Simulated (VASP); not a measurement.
# Settings for Nb: band structure

Nb, Im-3m (no. 229), 1 atom in the cell. R2SCAN; PAW potentials Nb_sv (PBE set). VASP 6.6.1.

Wanted: band energies at the path's corners within 0.1 eV.

What the run is for: bands; Accuracy asked: screening; Route: KPOINTS_OPT.

Band energies at the path's corners: the two highest filled and two next bands alone, counted from the Fermi level of the mesh, whose own shifts they hold.

POSCAR:
```
Nb
1.0
   -1.6639500000      1.6639500000      1.6639500000
    1.6639500000     -1.6639500000      1.6639500000
    1.6639500000      1.6639500000     -1.6639500000
Nb
1
Direct
    0.0000000000      0.0000000000      0.0000000000
```

The series start from Plane-wave cutoff (eV): 340; Smearing width (eV): 0.07; k-point mesh: 13 × 13 × 13; Electronic threshold (eV): 1e-6; Precision mode (PREC): Accurate; Aspherical gradient terms in the spheres (LASPH): yes. Each series keeps the choices made before it, and each single choice may use up half of a tolerance.

## Plane-wave cutoff (eV)

| Plane-wave cutoff (eV) | Band energies at the path's corners, largest deviation (eV) | Time (s) |
|---|---|---|
| 240 | 0.16 | 105 |
| 300 | 0.04 | 145 |
| 340 | 0.03 | 231 |
| 380 | 0.02 | 190 |
| 470 | 0.00 | 230 |
| 590 (reference) | 0.00 | 329 |

## Smearing width (eV)

| Smearing width (eV) | Band energies at the path's corners, largest deviation (eV) | Time (s) |
|---|---|---|
| 0.3 | 0.04 | 111 |
| 0.2 | 0.02 | 128 |
| 0.15 | 0.02 | 115 |
| 0.1 | 0.01 | 129 |
| 0.07 | 0.01 | 145 |
| 0.04 (reference) | 0.00 | 124 |

These runs use the 13 × 13 × 13 mesh, and narrower widths need denser meshes.

## k-point mesh

| k-point mesh | Band energies at the path's corners, largest deviation (eV) | Time (s) |
|---|---|---|
| 5 × 5 × 5 | 0.11 | 42 |
| 6 × 6 × 6 | 0.03 | 50 |
| 8 × 8 × 8 | 0.06 | 67 |
| 10 × 10 × 10 | 0.02 | 84 |
| 13 × 13 × 13 | 0.00 | 111 |
| 15 × 15 × 15 | 0.00 | 144 |
| 18 × 18 × 18 | 0.00 | 211 |
| 22 × 22 × 22 | 0.00 | 331 |
| 26 × 26 × 26 (reference) | 0.00 | 513 |

## Electronic threshold (eV)

| Electronic threshold (eV) | Band energies at the path's corners, largest deviation (eV) | Time (s) |
|---|---|---|
| 0.001 | 0.01 | 62 |
| 0.0001 | 0.01 | 58 |
| 1e-5 | 0.00 | 74 |
| 1e-6 | 0.00 | 84 |
| 1e-7 (reference) | 0.00 | 90 |

## Precision mode (PREC)

| Precision mode (PREC) | Band energies at the path's corners, largest deviation (eV) | Time (s) |
|---|---|---|
| SingleN | 0.01 | 30 |
| Normal | 0.01 | 34 |
| Accurate (reference) | 0.00 | 62 |

## Aspherical gradient terms in the spheres (LASPH)

| Aspherical gradient terms in the spheres (LASPH) | Band energies at the path's corners, largest deviation (eV) | Time (s) |
|---|---|---|
| yes | 0.00 | 30 |
| no | 0.01 | 24 |

## Question

The rows run from the loosest to the tightest (no order: aspherical gradient terms in the spheres). For each series: choose the loosest value from which every tighter one stays within half of the tolerance; where there is no order, keep the first row unless others stay within half of the tolerance and take at least 30 % less time, and then take the fastest.

## Answer

- Plane-wave cutoff (eV): 300
- Smearing width (eV): 0.3
- k-point mesh: 10 × 10 × 10
- Electronic threshold (eV): 0.001
- Precision mode (PREC): SingleN
- Aspherical gradient terms in the spheres (LASPH): yes

## All choices together

| Input | Band energies at the path's corners, largest deviation (eV) | Time (s) |
|---|---|---|
| the program's defaults (naive) | 0.09 | 18 |
| chosen settings | 0.05 | 30 |
| reference settings throughout | 0.00 | 1808 |

The tolerance is met.

## The input

INCAR:
```
SYSTEM = Nb
METAGGA = R2SCAN ; ISMEAR = 0
SIGMA = 0.3 ; LWAVE = .False.
LCHARG = .False. ; NBANDS = 18
PREC = SingleN ; LASPH = .True.
LREAL = .False. ; ALGO = Normal
EDIFF = 0.001 ; NELM = 120
GGA_COMPAT = .False. ; ENCUT = 300
LMAXMIX = 4 ; LMIXTAU = .True.
```

KPOINTS:
```
Automatic mesh
0
Gamma
  10 10 10
  0 0 0
```

KPOINTS_OPT:
```
path GHNGPH,PN
12
line-mode
reciprocal
 0.0000000000  0.0000000000  0.0000000000  G
 0.5000000000 -0.5000000000  0.5000000000  H

 0.5000000000 -0.5000000000  0.5000000000  H
 0.0000000000  0.0000000000  0.5000000000  N

 0.0000000000  0.0000000000  0.5000000000  N
 0.0000000000  0.0000000000  0.0000000000  G

 0.0000000000  0.0000000000  0.0000000000  G
 0.2500000000  0.2500000000  0.2500000000  P

 0.2500000000  0.2500000000  0.2500000000  P
 0.5000000000 -0.5000000000  0.5000000000  H

 0.2500000000  0.2500000000  0.2500000000  P
 0.0000000000  0.0000000000  0.5000000000  N
```

Commands:
```
cat potpaw_PBE.64/Nb_sv/POTCAR > POTCAR
mpirun -np 1 vasp_std > vasp.out
```

The naive input happens to agree within the tolerance here, in 18 s.

The chosen input took VASP 6.6.1 30 s on 1 core (AMD EPYC 7R43 (Zen 3)), a shared host.

## An input that fails: fixed density asked without a density file (and a path of k points in place of the mesh)

VASP's message: ERROR: charge density could not be read from file CHGCAR for ICHARG>10.

Changes against the starting input:
```
- NELM = 120
+ NELM = 61
+ ICHARG = 11
```
